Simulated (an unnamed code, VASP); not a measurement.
# WF6 (Pnma): VASP beside the unnamed code

Aim: how closely do two programs agree when they are given the same cell, functional and k mesh? Of the first pair: The structure shown is the start of the unnamed-code relaxation below; VASP solves that cell, so the two are compared at the walk's first step.

Main program and level: unnamed code; plane waves, with VASP 6.6.1 beside it; PBEsol.

## Step 1: Starting point

Symmetry: Pnma, No. 62, orthorhombic system. Conventional cell: a = 9.385 Å, b = 8.539 Å, c = 4.962 Å, α = 90.00°, β = 90.00°, γ = 90.00°. W has 6 F at 1.85 Å nearest. Nearest to F lie 1 W at 1.85 Å. Nearest to F lie 1 W at 1.85 Å. Farther neighbours and most contacts between anions are not listed.

## Step 2: unnamed code: relaxation, PBEsol

The unnamed code runs on its default PAW (the set named soft_2) files.

The two programs are compared at the cell with which this relaxation starts, whose forces are those of its first step.

Input file input.yaml:

```yaml
crystal:
  lattice:
    - [9.3851333, 0.0, 0.0]
    - [0.0, 8.5387204, 0.0]
    - [0.0, 0.0, 4.9624074]
  atoms:
    - { symbol: W, position: [0.37213289, 0.75, 0.58300955] }
    - { symbol: W, position: [0.12786711, 0.25, 0.08300955] }
    - { symbol: W, position: [0.62786711, 0.25, 0.41699045] }
    - { symbol: W, position: [0.87213289, 0.75, 0.91699045] }
    - { symbol: F, position: [0.74086475, 0.40337516, 0.57076005] }
    - { symbol: F, position: [0.75913525, 0.59662484, 0.07076005] }
    - { symbol: F, position: [0.25913525, 0.90337516, 0.42923995] }
    - { symbol: F, position: [0.24086475, 0.09662484, 0.92923995] }
    - { symbol: F, position: [0.98775507, 0.75, 0.21922521] }
    - { symbol: F, position: [0.51224493, 0.25, 0.71922521] }
    - { symbol: F, position: [0.01224493, 0.25, 0.78077479] }
    - { symbol: F, position: [0.48775507, 0.75, 0.28077479] }
    - { symbol: F, position: [0.75622827, 0.75, 0.61440494] }
    - { symbol: F, position: [0.74377173, 0.25, 0.11440494] }
    - { symbol: F, position: [0.24377173, 0.25, 0.38559506] }
    - { symbol: F, position: [0.25622827, 0.75, 0.88559506] }
    - { symbol: F, position: [0.98556297, 0.90273007, 0.76132352] }
    - { symbol: F, position: [0.51443703, 0.09726993, 0.26132352] }
    - { symbol: F, position: [0.01443703, 0.40273007, 0.23867648] }
    - { symbol: F, position: [0.48556297, 0.59726993, 0.73867648] }
    - { symbol: F, position: [0.01443703, 0.09726993, 0.23867648] }
    - { symbol: F, position: [0.48556297, 0.90273007, 0.73867648] }
    - { symbol: F, position: [0.98556297, 0.59726993, 0.76132352] }
    - { symbol: F, position: [0.51443703, 0.40273007, 0.26132352] }
    - { symbol: F, position: [0.75913525, 0.90337516, 0.07076005] }
    - { symbol: F, position: [0.74086475, 0.09662484, 0.57076005] }
    - { symbol: F, position: [0.24086475, 0.40337516, 0.92923995] }
    - { symbol: F, position: [0.25913525, 0.59662484, 0.42923995] }
basis:
  ecutwfc: 420
  xc_grid: 2
hamiltonian:
  xc: pbesol
kpoints:
  mp_grid: { grid: [3, 3, 6] }
scf:
  occupations: { method: fermi_dirac, width: 0.01 }
  max_iter: 150
output:
  forces: true
  stress: true
relax:
  f_tol: 0.01
  max_steps: 60
  cell: {}
checkpoint:
  write: "../pbesol.run"
  compress: false
  write_wavefunctions: false
  write_every: 100000
```

On the command line:

```
$ dft run input.yaml --threads 4 --pin off --max-ram 5652MiB --backend cpu --events-out ev --progress --plain --runs-dir out
```

Numbers of over 12 decimals in the logs are rounded to 6 here.

The log of the run:

```text
Engine: dft, x86_64-unknown-linux-gnu
Pseudopotentials: kind: paw
Pseudopotential: W, paw, valence charge 14, recommended cutoff 420 eV (normal), W.paw
Pseudopotential: F, paw, valence charge 7, recommended cutoff 420 eV (normal), F.paw
Functional definition: PBEsol
  exchange = pbesol_x
  correlation = pbesol_c
Crystal: 28 atoms, lattice volume = 397.673 Å³
Basis set: ecut = 420 eV, 7815 PW (Γ), exchange–correlation on 128×120×72 points (8 copies of the dense FFT grid, shifted against one another)
Bands: 140, of which v1, the nominal top of the filled ones, is band 112 counted from 1 (111 counted from 0)
Symmetry: 8 space group operations
Space group: Pnma (ITA 62), of the structure as read, at distance tolerance 7.4e-5 Å
k-points: 16 of 54
Non-local potential: W, projectors of the file, l = 0: 3, l = 1: 2, l = 2: 2, l = 3: 1
Non-local potential: F, projectors of the file, l = 0: 2, l = 1: 2, l = 2: 1
PAW form: soft (Blöchl's): semilocal exchange-correlation on the pseudo side does not see the compensation charge
PAW frozen core: W, regenerated for the run's functional, and the local potential with it (the file was generated under x = pbe(κ = 0.804, μ = 0.219515), c = pbe(β = 0.066725))
PAW frozen core: F, regenerated for the run's functional, and the local potential with it (the file was generated under x = pbe(κ = 0.804, μ = 0.219515), c = pbe(β = 0.066725))
PAW one-centre angular grid: W, 590 points (default); XC on 64 Gauss nodes
PAW one-centre angular grid: F, 110 points (default); XC on 64 Gauss nodes
Initial density: superposition of atomic densities (neutral atoms: chi_scale 0, normalization atom), corrected by the library's trained network
Initial wavefunctions: pseudopotential atomic-orbital guess
Functional: x = pbesol(κ = 0.804, μ = 0.123457), c = pbesol(β = 0.046)
SCF iter   1: F=—  HF=-60245.648248 eV  |F-HF|=—  |Δ(HF+E_count)|=         —  Δρ=1.77e-2  dr2=9.67e-1  ethr=1.77e-3  ⟨swp⟩=6.9  Hψ=8321  notcnv=0  defer=75
preconditioner: auto → Resta (q_TF=auto, 2.479 Å⁻¹)  ε∞=4.0  [insulator: Δε(μ)=4.765 eV  Ē_g=14.798 eV  σ=0.010 eV  W_gap=1.00  n_scr=90 (ndim 8)  ℏωp=25.8 eV  f_vac=0.221  D(μ)=0.00/eV (n_scr^D=0)  ε∞_Penn≈4.0]
SCF iter   2: F=—  HF=-60245.449101 eV  |F-HF|=—  |Δ(HF+E_count)|=   1.99e-1  Δρ=5.70e-3  dr2=1.15e-1  ethr=4.31e-4  ⟨swp⟩=2.0  Hψ=3702  notcnv=0  defer=256
SCF iter   3: F=—  HF=-60245.425912 eV  |F-HF|=—  |Δ(HF+E_count)|=   2.32e-2  Δρ=1.28e-3  dr2=5.11e-3  ethr=5.14e-5  ⟨swp⟩=2.0  Hψ=3341  notcnv=0  defer=256
SCF iter   4: F=—  HF=-60245.426633 eV  |F-HF|=—  |Δ(HF+E_count)|=   7.21e-4  Δρ=3.35e-4  dr2=1.92e-4  ethr=2.28e-6  ⟨swp⟩=2.0  Hψ=3968  notcnv=0  defer=256
SCF iter   5: F=—  HF=-60245.426817 eV  |F-HF|=—  |Δ(HF+E_count)|=   1.84e-4  Δρ=2.44e-4  dr2=1.39e-4  ethr=8.56e-8  ⟨swp⟩=2.0  Hψ=3520  notcnv=0  defer=256
SCF iter   6: F=—  HF=-60245.426797 eV  |F-HF|=—  |Δ(HF+E_count)|=   2.04e-5  Δρ=7.76e-5  dr2=1.19e-5  ethr=6.22e-8  ⟨swp⟩=2.1  Hψ=3414  notcnv=0  defer=256
SCF iter   7: F=—  HF=-60245.427106 eV  |F-HF|=—  |Δ(HF+E_count)|=   3.09e-4  Δρ=1.87e-5  dr2=1.06e-6  ethr=5.32e-9  ⟨swp⟩=2.0  Hψ=3520  notcnv=0  defer=256
SCF iter   8: F=—  HF=-60245.427108 eV  |F-HF|=—  |Δ(HF+E_count)|=   2.30e-6  Δρ=7.59e-6  dr2=1.61e-7  ethr=4.75e-10  ⟨swp⟩=2.0  Hψ=3520  notcnv=0  defer=256
SCF iter   9: F=-60245.427108 eV  HF=-60245.427108 eV  |F-HF|=9.97e-9  |Δ(HF+E_count)|=   3.63e-8  Δρ=4.20e-6  dr2=4.86e-8  ethr=4.46e-11  ⟨swp⟩=4.0  Hψ=6960  notcnv=0
SCF 1 converged in 9 iterations: F = -60245.427108 eV  dr2 = 4.86e-8
  greatest PAW one-centre occupation: 1.000 electrons in one spin orbital (limit 2), on the W atom at site 3 (counted from 0), in its partial waves of l = 0
relax step   1: F+E_penalty+E_count = -60245.42710810 eV  Δ(F+E_penalty+E_count) = +0.000e0 eV  max|allowed force component| = 3.551e-1 eV/Å  Δτ_max = 0.0000 Å  P = -1.115 GPa  Ω = 397.673 Å³  (9 SCF iters, dr2 threshold 1.00e-7 eV, accepted)
[...]
relax step  23: F+E_penalty+E_count = -60245.80135187 eV  Δ(F+E_penalty+E_count) = +1.876e-2 eV  max|allowed force component| = 1.024e-3 eV/Å  Δτ_max = 0.0097 Å  P = +0.006 GPa  Ω = 521.386 Å³  energy of the carried Pulay correction = -1.927e-2 eV  (8 SCF iters, dr2 threshold 7.07e-9 eV, accepted)
[...]
relax step  24: F+E_penalty+E_count = -60245.82145090 eV  Δ(F+E_penalty+E_count) = -2.010e-2 eV  max|allowed force component| = 1.248e-3 eV/Å  Δτ_max = 0.0000 Å  P = +0.025 GPa  Ω = 521.386 Å³  stress off target by 2.68e-2 GPa  SCF on the basis re-selected at this cell (its energy is not comparable with the rows above)  (7 SCF iters)
basis re-selected at this cell: Δ(F+E_penalty+E_count) = -2.010e-2 eV, ΔP = +0.020 GPa vs the last step (what re-selecting the basis moved, of the pressure what is left beyond the Pulay correction that the steps carried, after the strain that the cell walked since its last selection, with what the two solves' SCF thresholds leave and, on support functions, any second-order correction that the steps lacked; it is no m [...]
SCF converged after 7 iterations
Free energy (F): -60245.821451 eV
Harris-Foulkes:  -60245.821451 eV  (|F-HF|=2.91e-11)
Internal energy: -60245.821451 eV  (E = F + TS)
E sigma→0 (E₀):  -60245.821451 eV
Fermi energy:    -0.096657 eV
--- Per-component energies (eV) ---
  E_band       = -3275.976526
  E_kinetic    = 6692.709738
  E_local      = -27367.243798  (includes V_loc(G=0)·N_el)
  E_nonlocal   = 1761.541793
  E_hartree    = 10528.663664
  E_xc         = -2920.513138
  E_vxc        = -3350.173931  (∫ρ·V_xc dr)
  E_paw        = -38378.170855  (= ΣΔE_a)
  E_vpaw       = -2070.186958  (= ΣTr[D̂ρ^β])
  E_aug_tail   = 0.049147  (compensation charges beyond the density's cutoff)
  E_ewald      = -10564.763794
  E_core_change = 1.905792  (= ΣΔE_core)
  E_smearing   = -0.000000  (= −TS)
  E_closure    = -0.000000  (closes the sum)
  Σ components = -60245.821451   (vs F -60245.821451, Δ=0.00e0)
--- Forces (eV/Å), atoms counted from 1 ---
  atom   1  W      0.00024847    -0.00000000     0.00032662
  atom   2  W     -0.00024847    -0.00000000     0.00032662
  atom   3  W     -0.00024847     0.00000000    -0.00032662
  atom   4  W      0.00024847     0.00000000    -0.00032662
  atom   5  F      0.00006757     0.00076924     0.00049155
  atom   6  F     -0.00006757    -0.00076924     0.00049155
  atom   7  F     -0.00006757     0.00076924    -0.00049155
  atom   8  F      0.00006757    -0.00076924    -0.00049155
  atom   9  F     -0.00008822    -0.00000000     0.00124752
  atom  10  F      0.00008822    -0.00000000     0.00124752
  atom  11  F      0.00008822     0.00000000    -0.00124752
  atom  12  F     -0.00008822     0.00000000    -0.00124752
  atom  13  F     -0.00071675     0.00000000    -0.00080019
  atom  14  F      0.00071675     0.00000000    -0.00080019
  atom  15  F      0.00071675    -0.00000000     0.00080019
  atom  16  F     -0.00071675    -0.00000000     0.00080019
  atom  17  F      0.00058070     0.00094595    -0.00070662
  atom  18  F     -0.00058070    -0.00094595    -0.00070662
  atom  19  F     -0.00058070     0.00094595     0.00070662
  atom  20  F      0.00058070    -0.00094595     0.00070662
  atom  21  F     -0.00058070    -0.00094595     0.00070662
  atom  22  F      0.00058070     0.00094595     0.00070662
  atom  23  F      0.00058070    -0.00094595    -0.00070662
  atom  24  F     -0.00058070     0.00094595    -0.00070662
  atom  25  F     -0.00006757     0.00076924     0.00049155
  atom  26  F      0.00006757    -0.00076924     0.00049155
  atom  27  F      0.00006757     0.00076924    -0.00049155
  atom  28  F     -0.00006757    -0.00076924    -0.00049155
  max |Σ_I F_I| component: 5.42e-19 eV/Å
--- Stress (GPa, compression-positive) ---
        0.026838       0.000000      -0.000000
        0.000000       0.023731      -0.000000
       -0.000000      -0.000000       0.025044
  P = ⅓ Tr σ = 0.0252 GPa (0.252 kbar)
--- Relaxed structure (17 steps of the walk, 16 accepted, 7 SCFs on fresh bases) ---
  F+E_penalty+E_count = -60245.82145090 eV   max|allowed force component| = 1.248e-3 eV/Å   (the final SCF, on the basis selected at the relaxed cell)
  cell:  # Å, volume = 521.3864 Å³
    - [10.287450, 0, -9.913241853206711e-17]
    - [0, 9.334426, 0]
    - [-5.241645819814055e-17, 0, 5.429557]
  atoms:
    - { symbol: W, position: [0.367249, 0.750000, 0.568876] }
    - { symbol: W, position: [0.132751, 0.250000, 0.068876] }
    - { symbol: W, position: [0.632751, 0.250000, 0.431124] }
    - { symbol: W, position: [0.867249, 0.750000, 0.931124] }
    - { symbol: F, position: [0.735396, 0.389701, 0.570823] }
    - { symbol: F, position: [0.764604, 0.610299, 0.070823] }
    - { symbol: F, position: [0.264604, 0.889701, 0.429177] }
    - { symbol: F, position: [0.235396, 0.110299, 0.929177] }
    - { symbol: F, position: [0.971595, 0.750000, 0.206767] }
    - { symbol: F, position: [0.528405, 0.250000, 0.706767] }
    - { symbol: F, position: [0.028405, 0.250000, 0.793233] }
    - { symbol: F, position: [0.471595, 0.750000, 0.293233] }
    - { symbol: F, position: [0.762476, 0.750000, 0.655661] }
    - { symbol: F, position: [0.737524, 0.250000, 0.155661] }
    - { symbol: F, position: [0.237524, 0.250000, 0.344339] }
    - { symbol: F, position: [0.262476, 0.750000, 0.844339] }
    - { symbol: F, position: [0.970238, 0.889221, 0.790620] }
    - { symbol: F, position: [0.529762, 0.110779, 0.290620] }
    - { symbol: F, position: [0.029762, 0.389221, 0.209380] }
    - { symbol: F, position: [0.470238, 0.610779, 0.709380] }
    - { symbol: F, position: [0.029762, 0.110779, 0.209380] }
    - { symbol: F, position: [0.470238, 0.889221, 0.709380] }
    - { symbol: F, position: [0.970238, 0.610779, 0.790620] }
    - { symbol: F, position: [0.529762, 0.389221, 0.290620] }
    - { symbol: F, position: [0.764604, 0.889701, 0.070823] }
    - { symbol: F, position: [0.735396, 0.110299, 0.570823] }
    - { symbol: F, position: [0.235396, 0.389701, 0.929177] }
    - { symbol: F, position: [0.264604, 0.610299, 0.429177] }
```

The job ended after 5.4 min (4 threads of Intel Xeon 6975P-C (Granite Rapids), shared host).

In the SCF lines HF is the Harris–Foulkes energy and dr2 the Hartree energy of the density residual, in eV; the loop may stop once dr2 is under the threshold and the program's other checks hold. Hψ counts applications of the Hamiltonian.

(Continued in part 2 of 3.)

[Lines on the potential files, build, host, timing and source positions are cut from VASP's logs without a mark.]

[Logs are printed without paths, hosts, clocks, repeated set-up lines and the standing remarks that a program may print on its own settings, such as how far it seeks lower states.]

[Hosts, paths, dates, database ids (printed as entryN), source tags and the programs' standing remarks are cut or masked in the printed files.]

[VASP runs that did not converge can be left out without a line of their own.]
